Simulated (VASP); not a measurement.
# SrC2 (R-3m) in VASP: a series of runs

The runs below take SrC2 through single point, with PBEsol.

Everything below comes from runs of VASP 6.6.1. Logs are shortened: lines on timing, memory, paths and dates and some standing lists are left out, and cuts for length are marked.

## (1) The cell of the first run

It takes space group R-3m (No. 166, trigonal). The conventional cell has a = 4.877 Å, b = 4.877 Å, c = 7.374 Å, α = 90.00°, β = 90.00°, γ = 120.00°. Within 3.8 Å of Sr (site symmetry -3m) lie 14 C at 2.87 to 3.40 Å and 6 Sr at 3.74 Å. Within 1.8 Å of C (site symmetry 3m) lie 1 C at 1.35 Å.

## (2) Single point, PBEsol

File INCAR:

```
SYSTEM = SrC2
PREC = Accurate
ENCUT = 520
EDIFF = 1E-7
ISMEAR = 0
SIGMA = 0.05
LREAL = .FALSE.
LASPH = .TRUE.
NELM = 100
ALGO = Normal
ISIF = 2
LWAVE = .FALSE.
LCHARG = .FALSE.
GGA = PS
NBANDS = 16
```

File KPOINTS:

```
Automatic mesh
0
G
  9 9 9
  0 0 0
```

File POSCAR:

```
SrC2
1.0
    2.4386070818      1.4079304551      2.4579846009
   -2.4386070818      1.4079304551      2.4579846009
    0.0000000000     -2.8158609102      2.4579846009
Sr C
1 2
Direct
    0.0000000000      0.0000000000      0.0000000000
    0.5915580000      0.5915580000      0.5915580000
    0.4084420000      0.4084420000      0.4084420000
```

Potentials or basis: VASP PAW PBE potentials, release 64 (Sr_sv, C).

Launch:

```sh
$ cat potpaw_PBE.64/Sr_sv/POTCAR potpaw_PBE.64/C/POTCAR > POTCAR
$ mpirun -np 1 vasp_std > vasp.out
```

OUTCAR:

```text
SYSTEM = SrC2
   PREC = Accurate
   ENCUT = 520
   EDIFF = 1E-7
   ISMEAR = 0
   LREAL = .FALSE.
   LASPH = .TRUE.
   NELM = 100
   ISIF = 2
   GGA = PS

 ion  position               nearest neighbor table
   1  0.000  0.000  0.000-   2 2.87   3 2.87   2 2.87   2 2.87   3 2.87   3 2.87   3 3.01   2 3.01
                             2 3.40   3 3.40   3 3.40   2 3.40   3 3.40   2 3.40
   2  0.592  0.592  0.592-   3 1.35   1 2.87   1 2.87   1 2.87   1 3.01   1 3.40   1 3.40   1 3.40

   3  0.408  0.408  0.408-   2 1.35   1 2.87   1 2.87   1 2.87   1 3.01   1 3.40   1 3.40   1 3.40

  LATTYP: Found a trigonal (rhomboedric) cell.
 ALAT       =     3.7377481140
 COS(alpha) =     0.1486785130

  Lattice vectors:

 A1 = (   2.4386070818,   1.4079304551,   2.4579846009)
 A2 = (  -2.4386070818,   1.4079304551,   2.4579846009)
 A3 = (   0.0000000000,  -2.8158609102,   2.4579846009)

Analysis of symmetry for initial positions (statically):
=====================================================================
 Subroutine PRICEL returns:
 Original cell was already a primitive cell.

 Routine SETGRP: Setting up the symmetry group for a
 trigonal (rhombohedral) supercell.

 Subroutine GETGRP returns: Found 12 space group operations
 (whereof 12 operations were pure point group operations)
 out of a pool of 12 trial point group operations.

The static configuration has the point symmetry D_3d.

Analysis of symmetry for dynamics (positions and initial velocities):
=====================================================================
 Subroutine PRICEL returns:
 Original cell was already a primitive cell.

 Routine SETGRP: Setting up the symmetry group for a
 trigonal (rhombohedral) supercell.

 Subroutine GETGRP returns: Found 12 space group operations
 (whereof 12 operations were pure point group operations)
 out of a pool of 12 trial point group operations.

The dynamic configuration has the point symmetry D_3d.

 Subroutine INISYM returns: Found 12 space group operations
 (whereof 12 operations are pure point group operations),
 and found     1 'primitive' translations

----------------------------------------------------------------------------------------

                                     Primitive cell

  volume of cell :      50.6353

  direct lattice vectors                    reciprocal lattice vectors
     2.438607082  1.407930455  2.457984601     0.205035081  0.118377059  0.135612458
    -2.438607082  1.407930455  2.457984601    -0.205035081  0.118377059  0.135612458
     0.000000000 -2.815860910  2.457984601     0.000000000 -0.236754118  0.135612458

  length of vectors
     3.737748114  3.737748114  3.737748114     0.272842906  0.272842906  0.272842906

  position of ions in fractional coordinates (direct lattice)
     0.000000000  0.000000000  0.000000000
     0.591558000  0.591558000  0.591558000
     0.408442000  0.408442000  0.408442000

  ion indices of the primitive-cell ions
   primitive index   ion index
                 1           1
                 2           2
                 3           3

----------------------------------------------------------------------------------------

 KPOINTS: Automatic mesh

Automatic generation of k-mesh.
 Grid dimensions read from file:
 generate k-points for:    9    9    9

 Generating k-lattice:

  Cartesian coordinates                     Fractional coordinates (reciprocal lattice)
     0.022781676  0.013153007  0.015068051     0.111111111  0.000000000  0.000000000
    -0.022781676  0.013153007  0.015068051     0.000000000  0.111111111  0.000000000
     0.000000000 -0.026306013  0.015068051     0.000000000  0.000000000  0.111111111

  Length of vectors
     0.030315878  0.030315878  0.030315878

  Shift w.r.t. Gamma in fractional coordinates (k-lattice)
     0.000000000  0.000000000  0.000000000

 Subroutine IBZKPT returns following result:
 ===========================================

 Found     85 irreducible k-points:

 Following reciprocal coordinates:
            Coordinates               Weight
  0.000000  0.000000  0.000000      1.000000
  0.111111  0.000000  0.000000      6.000000
  0.222222  0.000000  0.000000      6.000000
  0.333333 -0.000000  0.000000      6.000000
  0.444444  0.000000  0.000000      6.000000
  0.111111  0.111111  0.000000      6.000000
[... 16 lines left out ...]
 -0.333333  0.333333  0.000000      6.000000
  0.444444  0.444444  0.000000      6.000000
 [... further k-points ...]
   k-points           NKPTS =     85   k-points in BZ     NKDIM =     85   number of bands    NBANDS=     16
   number of dos      NEDOS =    301   number of ions     NIONS =      3
   total plane-waves  NPLWV =  21952
   dimension x,y,z NGX =    28 NGY =   28 NGZ =   28
   dimension x,y,z NGXF=    56 NGYF=   56 NGZF=   56
   ions per type =               1   2
   NGX,Y,Z   is equivalent  to a cutoff of  12.45, 12.45, 12.45 a.u.
   NGXF,Y,Z  is equivalent  to a cutoff of  24.91, 24.91, 24.91 a.u.
 SYSTEM =  SrC2
   PREC   = accura    normal or accurate (medium, high low for compatibility)
   ISTART =      0    job   : 0-new  1-cont  2-samecut
   ICHARG =      2    charge: 1-file 2-atom 10-const
   ISPIN  =      1    spin polarized calculation?
   LNONCOLLINEAR =      F non collinear calculations
   LSORBIT =      F    spin-orbit coupling
   LASPH  =      T    aspherical Exc in radial PAW
   ENCUT  =  520.0 eV  38.22 Ry    6.18 a.u.   6.95  6.95  6.95*2*pi/ulx,y,z
   NELM   =    100;   NELMIN=  2; NELMDL= -5     # of ELM steps
   EDIFF  = 0.1E-06   stopping-criterion for ELM
   LREAL  =      F    real-space projection
   EDIFFG = 0.1E-05   stopping-criterion for IOM
   NSW    =      0    number of steps for IOM
   IBRION =     -1    ionic relax: 0-MD 1-quasi-New 2-CG
   NFREE  =      0    steps in history (QN), initial steepest desc. (CG)
   ISIF   =      2    stress and relaxation
   ISYM   =      2    0-nonsym 1-usesym 2-fastsym
   POTIM  = 0.5000    time-step for ionic-motion
   TEBEG  =    0.0;   TEEND  =   0.0 temperature during run
   PSTRESS=    0.0 pullay stress
   NELECT =      18.0000    total number of electrons
   NUPDOWN=      -1.0000    fix difference up-down
   EMIN   =  10.00;   EMAX   =-10.00  energy-range for DOS
   EFERMI =   0.00;   METHOD = LEGACY
   ISMEAR =     0;   SIGMA  =   0.05  broadening in eV -4-tet -1-fermi 0-gaus
   EFERMI_NEDOS =   21; number of points for ismear=-14 and -15
   IALGO  =     38    algorithm
   IMIX   =      4    mixing-type and parameters
     AMIX     =   0.40;   BMIX     =  1.00
     AMIX_MAG =   1.60;   BMIX_MAG =  1.00
  volume/ion in A,a.u.               =      16.88       113.90
  Fermi-wavevector in a.u.,A,eV,Ry     =   1.159706  2.191526 18.298716  1.344918
  Thomas-Fermi vector in A             =   2.296296
   LORBIT       =      0    0 simple, 1 ext, 2 COOP (PROOUT), +10 PAW based schemes
   GGA     = PS    functional components
   LHFCALC =     F    Hartree Fock is set to
   AEXX    =    0.0000 exact exchange contribution
   IVDW    =     0    specifies the selected vdW correction
   LEPSILON=     F    determine dielectric tensor
   LRPA    =     F    only Hartree local field effects (RPA)
 non-spin polarized calculation
 Gauss-broadening in eV      SIGMA  =   0.05
  energy-cutoff  :      520.00
  volume of cell :       50.64
 maximum number of plane-waves:      1387
   NGX = 13   NGY = 13   NGZ = 13

 number of electron      18.0000000 magnetization

 Free energy of the ion-electron system (eV)
  ---------------------------------------------------
  ext. energy  EPLUGINS =         0.00000000
  ---------------------------------------------------
  free energy    TOTEN  =       -20.23814495 eV

  energy without entropy =      -20.23814495  energy(sigma->0) =      -20.23814495

 E-fermi :   2.1699     XC(G=0):  -9.8547

 val. band max:        1.9294833661   @ k =  -0.3333  -0.3333   0.2222
 cond. band min:       3.3828753127   @ k =   0.0000   0.0000   0.0000
 fundamental gap:      1.4533919466
 Fermi energy:         2.1698562296

 k-point     1 :       0.0000    0.0000    0.0000
  band No.  band energies     occupation
      1     -32.0084      2.00000
      2     -13.9072      2.00000
      3     -13.9072      2.00000
      4     -13.8388      2.00000
      5     -10.5725      2.00000
      6      -0.7707      2.00000
[... 8 lines left out ...]
     15       9.9769      0.00000
     16      11.8333      0.00000

 k-point     2 :       0.1111    0.0000    0.0000
  band No.  band energies     occupation
      1     -32.0049      2.00000
      2     -13.9699      2.00000
      3     -13.9024      2.00000
      4     -13.8474      2.00000
      5     -10.4921      2.00000
      6      -1.1764      2.00000
[... 8 lines left out ...]
     15       9.9316      0.00000
     16      11.4906      0.00000

 k-point     3 :       0.2222    0.0000    0.0000
  band No.  band energies     occupation
      1     -31.9959      2.00000
      2     -14.1413      2.00000
      3     -13.8902      2.00000
      4     -13.8446      2.00000
      5     -10.2945      2.00000
      6      -1.8480      2.00000
[... 8 lines left out ...]
     15       9.9881      0.00000
     16      10.7915      0.00000

 k-point     4 :       0.3333   -0.0000    0.0000
  band No.  band energies     occupation
      1     -31.9857      2.00000
      2     -14.3248      2.00000
      3     -13.8763      2.00000
      4     -13.8366      2.00000
      5     -10.0751      2.00000
      6      -2.4554      2.00000
[... 8 lines left out ...]
     15      10.2221      0.00000
     16      10.4209      0.00000

 k-point     5 :       0.4444    0.0000    0.0000
  band No.  band energies     occupation
      1     -31.9790      2.00000
      2     -14.4376      2.00000
      3     -13.8671      2.00000
      4     -13.8309      2.00000
      5      -9.9322      2.00000
      6      -2.8086      2.00000
[... 8 lines left out ...]
     15       9.9712      0.00000
     16      10.2393      0.00000

 k-point     6 :       0.1111    0.1111    0.0000
  band No.  band energies     occupation
      1     -32.0016      2.00000
      2     -13.9570      2.00000
      3     -13.9433      2.00000
      4     -13.8612      2.00000
      5     -10.4525      2.00000
      6      -1.4752      2.00000
[... 8 lines left out ...]
     15      10.0792      0.00000
     16      11.5429      0.00000

 k-point     7 :       0.2222    0.1111    0.0000
  band No.  band energies     occupation
      1     -31.9929      2.00000
      2     -14.1126      2.00000
      3     -13.9266      2.00000
      4     -13.8568      2.00000
      5     -10.2984      2.00000
      6      -1.9563      2.00000
[... 8 lines left out ...]
     15      10.3258      0.00000
     16      10.9710      0.00000

 k-point     8 :       0.3333    0.1111    0.0000
  band No.  band energies     occupation
      1     -31.9827      2.00000
      2     -14.2932      2.00000
      3     -13.9084      2.00000
      4     -13.8471      2.00000
      5     -10.1059      2.00000
      6      -2.4459      2.00000
[... 8 lines left out ...]
     15      10.2785      0.00000
     16      10.6508      0.00000

 k-point     9 :       0.4444    0.1111    0.0000
  band No.  band energies     occupation
      1     -31.9759      2.00000
      2     -14.4105      2.00000
      3     -13.9013      2.00000
      4     -13.8406      2.00000
      5      -9.9621      2.00000
      6      -2.7368      2.00000
[... 8 lines left out ...]
     15       9.8557      0.00000
     16      10.3447      0.00000
[... 172 lines left out ...]
 k-point    19 :      -0.2222    0.2222    0.0000
  band No.  band energies     occupation
      1     -31.9833      2.00000
      2     -14.1761      2.00000
      3     -14.0469      2.00000
      4     -13.8484      2.00000
      5     -10.0934      2.00000
      6      -1.7520      2.00000
[... 8 lines left out ...]
     15       9.9027      0.00000
     16      10.2658      0.00000

 k-point    20 :       0.3333    0.3333    0.0000
  band No.  band energies     occupation
      1     -31.9650      2.00000
      2     -14.2315      2.00000
      3     -14.1335      2.00000
      4     -13.8363      2.00000
      5     -10.0931      2.00000
      6      -2.4377      2.00000
[... 8 lines left out ...]
     15       9.4670      0.00000
     16      11.3154      0.00000

 k-point    21 :       0.4444    0.3333    0.0000
  band No.  band energies     occupation
      1     -31.9585      2.00000
      2     -14.2962      2.00000
      3     -14.1440      2.00000
      4     -13.8281      2.00000
      5     -10.0573      2.00000
      6      -2.4585      2.00000
[... 8 lines left out ...]
     15      10.0470      0.00000
     16      11.0438      0.00000

 k-point    22 :      -0.4444    0.3333    0.0000
  band No.  band energies     occupation
      1     -31.9581      2.00000
      2     -14.2988      2.00000
      3     -14.1670      2.00000
      4     -13.8254      2.00000
      5     -10.0170      2.00000
      6      -2.3667      2.00000
[... 8 lines left out ...]
     15      10.4717      0.00000
     16      10.7285      0.00000

 k-point    23 :      -0.3333    0.3333    0.0000
  band No.  band energies     occupation
      1     -31.9641      2.00000
      2     -14.2384      2.00000
      3     -14.1912      2.00000
      4     -13.8299      2.00000
      5      -9.9917      2.00000
      6      -2.1829      2.00000
[... 8 lines left out ...]
     15      10.0900      0.00000
     16      10.1333      0.00000

 k-point    24 :       0.4444    0.4444    0.0000
  band No.  band energies     occupation
      1     -31.9523      2.00000
      2     -14.2913      2.00000
      3     -14.1977      2.00000
      4     -13.8210      2.00000
      5     -10.0799      2.00000
      6      -2.4234      2.00000
[... 8 lines left out ...]
     15      10.4244      0.00000
     16      11.3966      0.00000

 [... further k-points ...]
[... 5 lines left out ...]
  --------------------------------------------------------------------------------------
  -------------------------------------------------------------------------------------
  Total       -0.3889553     -0.3889553     -7.9080961      0.0000000     -0.0000000     -0.0000000
  in kB      -12.3071299    -12.3071299   -250.2240675      0.0000000     -0.0000000     -0.0000000
  external PRESSURE =     -91.6127758 kB  Pullay stress =       0.0000000 kB

 VOLUME and BASIS-vectors are now :
 -----------------------------------------------------------------------------
  energy-cutoff  :      520.00
  volume of cell :       50.64
      direct lattice vectors                 reciprocal lattice vectors
     2.438607082  1.407930455  2.457984601     0.205035081  0.118377059  0.135612458
    -2.438607082  1.407930455  2.457984601    -0.205035081  0.118377059  0.135612458
     0.000000000 -2.815860910  2.457984601     0.000000000 -0.236754118  0.135612458

 POSITION                                       TOTAL-FORCE (eV/Angst)
 -----------------------------------------------------------------------------------
      0.00000      0.00000      0.00000         0.000000      0.000000      0.000000
      0.00000      0.00000      4.36212         0.000000     -0.000000     -4.479980
      0.00000      0.00000      3.01183         0.000000      0.000000      4.479980
 -----------------------------------------------------------------------------------
    total drift:                               -0.000000      0.000000      0.000000

  FREE ENERGIE OF THE ION-ELECTRON SYSTEM (eV)
  ---------------------------------------------------
  free  energy   TOTEN  =       -20.2381449454 eV

  energy  without entropy=      -20.2381449454  energy(sigma->0) =      -20.23814495
```

It used 94 s of CPU time on 1 thread of AMD EPYC 7R13 Processor (Zen 3) (shared host).

Results:

```
Free energy            : -20.2381 eV
Pressure               : -9.2 GPa
Largest force          : 4.480 eV/Å
Band gap on the k mesh : 1.45 eV, indirect (least direct gap 2.05 eV)
```

Forces in eV/Å, atoms in the order of the input:
```
Sr   0.000  0.000  0.000
C    0.000  0.000 -4.480
C    0.000  0.000  4.480
```

Stress tensor (GPa, compression positive):
```
 -1.23   0.00   0.00
  0.00  -1.23   0.00
  0.00   0.00 -25.02
```

Caveat: the PAW data sets were made with another functional, which shifts forces and pressure a little. A k mesh can miss the band edges.

## (3) Single point, PBEsol

File INCAR:

```
SYSTEM = SrC2
  PREC = Accurate
  ENCUT = 520
  EDIFF = 1E-6
  ISMEAR = 0
  SIGMA = 0.05
  LREAL = .False.
  LASPH = .True.
  NELM = 60
  ALGO = Normal
  ISIF = 2
  LWAVE = .False.
  LCHARG = .False.
  GGA = PS
  NBANDS = 16
```

File KPOINTS:

```
regular mesh
0
Gamma
  9 9 9
  0 0 0
```

File POSCAR:

```
SrC2
1.0
    2.4767164729      1.4299329224      2.3829242322
   -2.4767164729      1.4299329224      2.3829242322
    0.0000000000     -2.8598658447      2.3829242322
Sr C
1 2
Direct
    0.0000000000      0.0000000000      0.0000000000
    0.5915580000      0.5915580000      0.5915580000
    0.4084420000      0.4084420000      0.4084420000
```

Potentials or basis: VASP PAW PBE potentials, release 64 (Sr_sv, C).

Launch:

```sh
$ cat potpaw_PBE.64/Sr_sv/POTCAR potpaw_PBE.64/C/POTCAR > POTCAR
$ mpirun -np 1 vasp_std > vasp.out
```

It used 96 s of CPU time on 1 thread of AMD EPYC 7R13 Processor (Zen 3), on a shared host.

The run converged. Its results:

* Free energy: -20.4212 eV
* Pressure: -6.4 GPa
* Largest force: 2.518 eV/Å
* Band gap on the k mesh: 1.58 eV, indirect (least direct gap 2.26 eV)

Forces in eV/Å, atoms in the order of the input:
```
Sr   0.000  0.000  0.000
C    0.000  0.000 -2.518
C    0.000  0.000  2.518
```

Stress tensor (GPa, compression positive):
```
 -2.02   0.00   0.00
  0.00  -2.02   0.00
  0.00   0.00 -15.22
```

Levels at points of the mesh, in eV from the valence-band top:
| k point | band 7 | band 8 | band 9 | band 10 | band 11 | band 12 |
| --- | --- | --- | --- | --- | --- | --- |
| (0.00, 0.00, 0.00) | -2.44 | -0.69 | -0.69 | 1.58 | 1.58 | 5.70 |

Caveat: the PAW data sets were made with another functional, which shifts forces and pressure a little. A k mesh can miss the band edges.

(Part 1 of 2 ends here.)
